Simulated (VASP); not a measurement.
# Lattice of SrIr2 across functionals and dispersion corrections, part 3 of 3

Wanted: equilibrium cells of SrIr2 at many levels, with their cost. The start is a computed cell from the Materials Project.

VASP 6.6.1, plane waves and PAW; the level of theory is named at each step.

Still holding for the runs below: The k-mesh is coarse for a metal.

So far. Step 4 (Relaxation with r2SCAN): It ends at 19.10 Å³/atom, under 0.05 % from the start, with 0.05 GPa left. The conventional cell has a = 7.711 Å. Step 5 (Relaxation with r2SCAN + rVV10): It ends at 18.95 Å³/atom, -0.8 % from the start, with 0.00 GPa left. The conventional cell has a = 7.691 Å. Against plain r2SCAN, the dispersion term moves a by -0.3 %.

### 6. Relaxation with rev-vdW-DF2

This step: rev-vdW-DF2; plane waves and PAW (Sr_sv, Ir) (VASP 6.6.1).

rev-vdW-DF2 revises the exchange of vdW-DF2 for solids.

INCAR

```
SYSTEM = SrIr2
PREC = Accurate
ENCUT = 520
EDIFF = 1E-06
NELM = 100
ISMEAR = -1
SIGMA = 0.05
LREAL = .FALSE.
ALGO = Normal
GGA = MK
AGGAC = 0
LUSE_VDW = .TRUE.
PARAM1 = 0.1234
PARAM2 = 0.711357
ZAB_VDW = -1.8867
LASPH = .TRUE.
NBANDS = 34
LORBIT = 11
LWAVE = .FALSE.
LCHARG = .FALSE.
KPAR = 4
IBRION = 2
NSW = 60
ISIF = 3
EDIFFG = -0.01
```

POSCAR

```
SrIr2
1.0
    0.0000000000      3.8555160189      3.8555160189
    3.8555160189      0.0000000000      3.8555160189
    3.8555160189      3.8555160189      0.0000000000
Sr Ir
2 4
Direct
    0.2500000000      0.2500000000      0.2500000000
    0.0000000000      0.0000000000      0.0000000000
    0.6250000000      0.1250000000      0.6250000000
    0.6250000000      0.6250000000      0.1250000000
    0.1250000000      0.6250000000      0.6250000000
    0.6250000000      0.6250000000      0.6250000000
```

KPOINTS

```
Automatic mesh
0
Gamma
5 5 5
0 0 0
```

Potentials, in the order of the species: Sr_sv and Ir (PBE family, release 64).

On the command line:

```console
> mpirun -np 4 vasp_std
```

The program printed:

```text
[banner, memory and clock lines left out]
running    4 mpi-ranks, on    1 nodes
[...]
[... a notice as in an earlier step ...]

 [... a notice as in an earlier step ...]

 LDA part: xc-table for (Slater+PW92), standard interpolation
 POSCAR, INCAR and KPOINTS ok, starting setup
[...]
entering main loop
       N       E                     dE             d eps       ncg     rms          rms(c)
DAV:   1     0.581327477275E+03    0.58133E+03   -0.25954E+04   680   0.162E+03
DAV:   2     0.229689166021E+02   -0.55836E+03   -0.54498E+03   680   0.477E+02
DAV:   3    -0.277958736352E+02   -0.50765E+02   -0.49015E+02   970   0.125E+02
DAV:   4    -0.318380259932E+02   -0.40422E+01   -0.40013E+01  1168   0.312E+01
[...]
DAV:  11    -0.282708817153E+02   -0.30279E-04   -0.26310E-04  1068   0.997E-02    0.578E-02
DAV:  12    -0.282708838994E+02   -0.21841E-05   -0.91393E-05   956   0.496E-02    0.177E-02
DAV:  13    -0.282708834164E+02    0.48302E-06   -0.61828E-06   768   0.164E-02
[...]
DAV:   8    -0.282707234464E+02    0.22581E-04   -0.19341E-05  1208   0.265E-02    0.197E-01
DAV:   9    -0.282707228864E+02    0.56003E-06   -0.27937E-06   564   0.102E-02
   2 F= -.28270723E+02 E0= -.28242308E+02  d E =0.160530E-03
 trial-energy change:    0.000161  1 .order    0.000297   -0.000584    0.001178
 step:   0.4464(harm=  0.3313)  dis= 0.00000  next Energy=   -28.271026 (dE=-0.142E-03)
[...]
N       E                     dE             d eps       ncg     rms          rms(c)
DAV:   1    -0.282726386018E+02   -0.19152E-02   -0.49328E-02   740   0.192E+00    0.410E-01
DAV:   2    -0.282710347391E+02    0.16039E-02   -0.97143E-03  1000   0.689E-01    0.201E-01
DAV:   3    -0.282709777487E+02    0.56990E-04   -0.46827E-04   922   0.126E-01    0.696E-02
DAV:   4    -0.282709773427E+02    0.40597E-06   -0.22025E-04  1060   0.620E-02    0.600E-02
DAV:   5    -0.282709836955E+02   -0.63527E-05   -0.22552E-05   922   0.196E-02    0.318E-02
DAV:   6    -0.282709937381E+02   -0.10043E-04   -0.15778E-05  1138   0.152E-02    0.177E-02
DAV:   7    -0.282709941695E+02   -0.43137E-06   -0.22567E-06   680   0.754E-03
   3 F= -.28270994E+02 E0= -.28242517E+02  d E =-.110753E-03
[...]
reached required accuracy - stopping structural energy minimisation
```

The job ended after 9 min (4 MPI ranks of Intel Xeon Platinum 8488C (Sapphire Rapids), shared host; peak memory 2.5 GiB; 30 min of CPU time).

From OUTCAR (step 6):

```text
  Total        0.0291965      0.0291965      0.0291965     -0.0000000     -0.0000000     -0.0000000
  in kB        0.4087810      0.4087810      0.4087810     -0.0000000     -0.0000000     -0.0000000
  external PRESSURE =       0.4087810 kB  Pullay stress =       0.0000000 kB

 POSITION                                       TOTAL-FORCE (eV/Angst)
 -----------------------------------------------------------------------------------
      1.92668      1.92668      1.92668         0.000000      0.000000      0.000000
      0.00000      0.00000      0.00000        -0.000000     -0.000000     -0.000000
      2.89002      4.81670      2.89002        -0.000000     -0.000000     -0.000000
      2.89002      2.89002      4.81670        -0.000000     -0.000000     -0.000000
      4.81670      2.89002      2.89002        -0.000000     -0.000000     -0.000000
      4.81670      4.81670      4.81670        -0.000000     -0.000000     -0.000000
 -----------------------------------------------------------------------------------
    total drift:                                0.000000      0.000000      0.000000

  FREE ENERGIE OF THE ION-ELECTRON SYSTEM (eV)
  ---------------------------------------------------
  free  energy   TOTEN  =       -28.2709941695 eV

  energy  without entropy=      -28.2140396551  energy(sigma->0) =      -28.24251691

[... 2 parts as in an earlier step ...]

[... 2 further parts left out ...]
[key lines of the parts left out:]
E-fermi :   5.9231
```

It ends at 19.07 Å³/atom, -0.2 % from the start, with 0.04 GPa left. The conventional cell has a = 7.707 Å.

### 7. Relaxation with BLYP + D3(BJ)

This step: BLYP with D3(BJ); plane waves and PAW (Sr_sv, Ir) (VASP 6.6.1).

BLYP comes from molecular chemistry and underbinds dense solids. A dispersion term adds the long-range attraction that semilocal functionals lack. D3 with Becke-Johnson damping keeps a finite attraction at short range.

INCAR

```
SYSTEM = SrIr2
PREC = Accurate
ENCUT = 520
EDIFF = 1E-06
NELM = 100
ISMEAR = -1
SIGMA = 0.05
LREAL = .FALSE.
ALGO = Normal
GGA = B5
ALDAX = 1
AGGAX = 1
AGGAC = 1
ALDAC = 0
IVDW = 12
VDW_S6 = 1
VDW_S8 = 2.6996
VDW_A1 = 0.4298
VDW_A2 = 4.2359
NBANDS = 34
LASPH = .TRUE.
LORBIT = 11
LWAVE = .FALSE.
LCHARG = .FALSE.
KPAR = 4
IBRION = 2
NSW = 60
ISIF = 3
EDIFFG = -0.01
```

POSCAR is that of step 6.

KPOINTS is that of step 6.

On the command line:

```console
> mpirun -np 4 vasp_std
```

The program printed:

```text
[banner, memory and clock lines left out]
running    4 mpi-ranks, on    1 nodes
[...]
[... a notice as in an earlier step ...]

 LDA part: xc-table for (Slater(with rela. corr.)+VWN5), standard interpolation
 POSCAR, INCAR and KPOINTS ok, starting setup
[...]
entering main loop
       N       E                     dE             d eps       ncg     rms          rms(c)
DAV:   1     0.579842560883E+03    0.57984E+03   -0.25975E+04   680   0.162E+03
DAV:   2     0.173788789897E+02   -0.56246E+03   -0.54876E+03   680   0.479E+02
DAV:   3    -0.335469277577E+02   -0.50926E+02   -0.49257E+02   996   0.125E+02
DAV:   4    -0.374557706286E+02   -0.39088E+01   -0.38847E+01  1176   0.307E+01
[...]
DAV:  11    -0.342696109416E+02   -0.28003E-04   -0.11256E-04   956   0.675E-02    0.397E-02
DAV:  12    -0.342696264944E+02   -0.15553E-04   -0.34832E-05   810   0.339E-02    0.793E-03
DAV:  13    -0.342696257035E+02    0.79087E-06   -0.13677E-06   536   0.863E-03
   1 F= -.42131772E+02 E0= -.42102413E+02  d E =-.421318E+02
[...]
DAV:   9    -0.342143397206E+02    0.22184E-06   -0.22212E-06   616   0.850E-03
   2 F= -.42131121E+02 E0= -.42101949E+02  d E =0.651857E-03
 trial-energy change:    0.000652  1 .order    0.000668   -0.001768    0.003103
 step:   0.3675(harm=  0.3629)  dis= 0.00000  next Energy=   -42.132098 (dE=-0.326E-03)
[...]
N       E                     dE             d eps       ncg     rms          rms(c)
DAV:   1    -0.342576277674E+02   -0.43288E-01   -0.19591E-01   740   0.383E+00    0.869E-01
DAV:   2    -0.342506763438E+02    0.69514E-02   -0.36308E-02   960   0.136E+00    0.202E-01
DAV:   3    -0.342500599082E+02    0.61644E-03   -0.20044E-03  1000   0.262E-01    0.102E-01
DAV:   4    -0.342498843310E+02    0.17558E-03   -0.12322E-03  1070   0.144E-01    0.160E-01
DAV:   5    -0.342498951089E+02   -0.10778E-04   -0.10166E-04   942   0.391E-02    0.128E-01
DAV:   6    -0.342499219640E+02   -0.26855E-04   -0.41653E-05   928   0.323E-02    0.689E-02
DAV:   7    -0.342499295175E+02   -0.75535E-05   -0.40344E-05  1218   0.257E-02    0.249E-02
DAV:   8    -0.342499290820E+02    0.43554E-06   -0.20821E-06   638   0.883E-03
   3 F= -.42132093E+02 E0= -.42102806E+02  d E =-.320799E-03
[...]
reached required accuracy - stopping structural energy minimisation
```

Elapsed: 3.1 min, on 4 MPI ranks; peak memory 1.1 GiB; 10 min of CPU time.

From OUTCAR (step 7):

```text
 Edisp (eV)   -7.91678

 Edisp (eV)   -7.88216

  Total      -0.00844    -0.00844    -0.00844     0.00000     0.00000     0.00000
  in kB      -0.11827    -0.11827    -0.11827     0.00000     0.00000     0.00000
  external pressure =       -0.12 kB  Pullay stress =        0.00 kB

 POSITION                                       TOTAL-FORCE (eV/Angst)
 -----------------------------------------------------------------------------------
      1.92622      1.92622      1.92622        -0.000000     -0.000000     -0.000000
      0.00000      0.00000      0.00000         0.000000      0.000000      0.000000
      2.88932      4.81554      2.88932         0.000000      0.000000     -0.000000
      2.88932      2.88932      4.81554         0.000000      0.000000     -0.000000
      4.81554      2.88932      2.88932         0.000000      0.000000     -0.000000
      4.81554      4.81554      4.81554         0.000000      0.000000     -0.000000
 -----------------------------------------------------------------------------------
    total drift:                                0.000000      0.000000      0.000000

  FREE ENERGIE OF THE ION-ELECTRON SYSTEM (eV)
  ---------------------------------------------------
  free  energy   TOTEN  =       -42.1320931644 eV

  energy  without entropy=      -42.0735196317  energy(sigma->0) =      -42.10280640

[... 2 parts as in an earlier step ...]

[... 2 further parts left out ...]
[key lines of the parts left out:]
E-fermi :   6.6297
```

Dispersion corrections of this kind ignore metallic screening and tend to overbind metals.

It ends at 19.06 Å³/atom, -0.2 % from the start, with -0.01 GPa left. The conventional cell has a = 7.705 Å.

### 8. Relaxation with AM05

This step: AM05; plane waves and PAW (Sr_sv, Ir) (VASP 6.6.1).

AM05 is built from the electron gas and the surface model, and does well on lattice constants.

INCAR, as its differences from that of step 7:

```diff
@@ -9,12 +9,3 @@
 ALGO = Normal
-GGA = B5
-ALDAX = 1
-AGGAX = 1
-AGGAC = 1
-ALDAC = 0
-IVDW = 12
-VDW_S6 = 1
-VDW_S8 = 2.6996
-VDW_A1 = 0.4298
-VDW_A2 = 4.2359
+GGA = AM
 NBANDS = 34
```

POSCAR is that of step 7.

KPOINTS is that of step 7.

On the command line:

```console
> mpirun -np 4 vasp_std
```

The program printed:

```text
[... set-up lines as in an earlier step ...]
 entering main loop
       N       E                     dE             d eps       ncg     rms          rms(c)
DAV:   1     0.565522673046E+03    0.56552E+03   -0.25938E+04   680   0.162E+03
DAV:   2     0.854452636564E+01   -0.55698E+03   -0.54374E+03   680   0.476E+02
DAV:   3    -0.424185481425E+02   -0.50963E+02   -0.49334E+02   986   0.125E+02
DAV:   4    -0.463447002851E+02   -0.39262E+01   -0.39012E+01  1152   0.304E+01
[...]
DAV:  11    -0.425273827391E+02   -0.38886E-04   -0.37685E-04  1096   0.117E-01    0.787E-02
DAV:  12    -0.425273791688E+02    0.35703E-05   -0.12884E-04   960   0.587E-02    0.204E-02
DAV:  13    -0.425273797221E+02   -0.55331E-06   -0.87218E-06   904   0.199E-02
   1 F= -.42527380E+02 E0= -.42498128E+02  d E =-.425274E+02
[...]
N       E                     dE             d eps       ncg     rms          rms(c)
DAV:   1    -0.447892499605E+02   -0.22619E+01   -0.63749E+01   758   0.689E+01    0.185E+01
[...]
DAV:  18    -0.424358497299E+02    0.26886E-05   -0.62545E-06   848   0.144E-02    0.773E-03
DAV:  19    -0.424358488827E+02    0.84725E-06   -0.11621E-06   438   0.646E-03
   2 F= -.42435849E+02 E0= -.42408959E+02  d E =0.915308E-01
 trial-energy change:    0.091531  1 .order    0.102202   -0.225053    0.429457
 step:   0.3666(harm=  0.3438)  dis= 0.00000  next Energy=   -42.569153 (dE=-0.418E-01)
[...]
N       E                     dE             d eps       ncg     rms          rms(c)
DAV:   1    -0.435097325607E+02   -0.10739E+01   -0.25025E+01   734   0.433E+01    0.898E+00
DAV:   2    -0.426688788601E+02    0.84085E+00   -0.43165E+00   988   0.148E+01    0.277E+00
DAV:   3    -0.425860165573E+02    0.82862E-01   -0.24514E-01  1018   0.273E+00    0.185E+00
DAV:   4    -0.425628029589E+02    0.23214E-01   -0.12810E-01  1088   0.142E+00    0.240E+00
[...]
DAV:   8    -0.425700308408E+02    0.65265E-06   -0.89757E-05   760   0.504E-02    0.462E-02
DAV:   9    -0.425700293083E+02    0.15325E-05   -0.67187E-06  1022   0.156E-02    0.147E-02
DAV:  10    -0.425700288657E+02    0.44258E-06   -0.25174E-07   378   0.330E-03
   3 F= -.42570029E+02 E0= -.42541663E+02  d E =-.426491E-01
[...]
reached required accuracy - stopping structural energy minimisation
```

Run time: 2.6 min. Hardware: 4 MPI ranks; peak memory 1.1 GiB.

From OUTCAR (step 8):

```text
  Total       -0.0466826     -0.0466826     -0.0466826      0.0000000      0.0000000      0.0000000
  in kB       -0.6704567     -0.6704567     -0.6704567      0.0000000      0.0000000      0.0000000
  external PRESSURE =      -0.6704567 kB  Pullay stress =       0.0000000 kB

 POSITION                                       TOTAL-FORCE (eV/Angst)
 -----------------------------------------------------------------------------------
      1.91040      1.91040      1.91040         0.000000     -0.000000     -0.000000
      0.00000      0.00000      0.00000        -0.000000      0.000000      0.000000
      2.86560      4.77601      2.86560         0.000000      0.000000     -0.000000
      2.86560      2.86560      4.77601         0.000000      0.000000     -0.000000
      4.77601      2.86560      2.86560         0.000000      0.000000     -0.000000
      4.77601      4.77601      4.77601         0.000000      0.000000     -0.000000
 -----------------------------------------------------------------------------------
    total drift:                                0.000000      0.000000      0.000000

  FREE ENERGIE OF THE ION-ELECTRON SYSTEM (eV)
  ---------------------------------------------------
  free  energy   TOTEN  =       -42.5700288657 eV

  energy  without entropy=      -42.5132966378  energy(sigma->0) =      -42.54166275

[... 2 parts as in an earlier step ...]

[... 2 further parts left out ...]
[key lines of the parts left out:]
E-fermi :   6.1122
```

It ends at 18.59 Å³/atom, -2.7 % from the start, with -0.07 GPa left. The conventional cell has a = 7.642 Å.

### 9. The cells as a table

This step: relaxed cells at several levels; plane waves and PAW (VASP 6.6.1).

Derived from the runs above.

Lengths are those of the conventional cell; cost is the wall time of each run, as given at its step, times its ranks, without the set-up around it. Results by level, by row:

```csv
level,volume (Å³/atom),change from the start (%),a (Å),cost (core minutes)
LDA,18.35,-3.9,7.608,6.2
PBEsol,18.66,-2.3,7.65,8.87
r2SCAN,19.1,0,7.711,7.54
r2SCAN + rVV10,18.95,-0.8,7.691,52
rev-vdW-DF2,19.07,-0.2,7.707,36.1
BLYP + D3(BJ),19.06,-0.2,7.705,12.2
AM05,18.59,-2.7,7.642,10.3
```

### 10. What came out

| Property | Result |
| --- | --- |
| volume, LDA | 18.35 Å³/atom |
| volume, PBEsol | 18.66 Å³/atom |
| volume, r2SCAN | 19.10 Å³/atom |
| volume, r2SCAN + rVV10 | 18.95 Å³/atom |
| volume, rev-vdW-DF2 | 19.07 Å³/atom |
| volume, BLYP + D3(BJ) | 19.06 Å³/atom |
| volume, AM05 | 18.59 Å³/atom |

What this shows: For SrIr2 the levels give volumes between 18.35 Å³/atom (LDA) and 19.10 Å³/atom (r2SCAN), a spread of 4.1 %, while the cost of the finished runs spans a factor of 8.4. The costs hold the number of ionic steps as well as the price of the functional. Adding rVV10 to r2SCAN changes the volume by -0.8 % (a by -0.3 %). Pairwise corrections of the D and TS kind ignore the screening in a metal, so they may overbind here. Within 0.02 Å all end in space group Fd-3m; the runs can't lower the symmetry of the start. The k-sampling is coarse for a metal, so the Fermi level, pressures and the shape of the cell carry errors. Spin-orbit coupling is left out. Each is a single relaxation on the plane waves of the start cell, so larger changes of volume carry a basis-set error that was not tested here. Zero-point and thermal expansion are not included.

[Lines on the potential files, build, host, timing and source positions are cut from VASP's logs without a mark.]

[Logs are printed without paths, hosts, clocks, repeated set-up lines and the standing remarks that a program may print on its own settings, such as how far it seeks lower states.]

[Hosts, paths, dates, database ids (printed as entryN), source tags and the programs' standing remarks are cut or masked in the printed files.]

[A measured line is paired with the nearest computed mode of its activity, which favours agreement.]

[In band tables of VASP the shares of atoms and orbitals are scaled to a sum of 1 inside the atoms' spheres.]
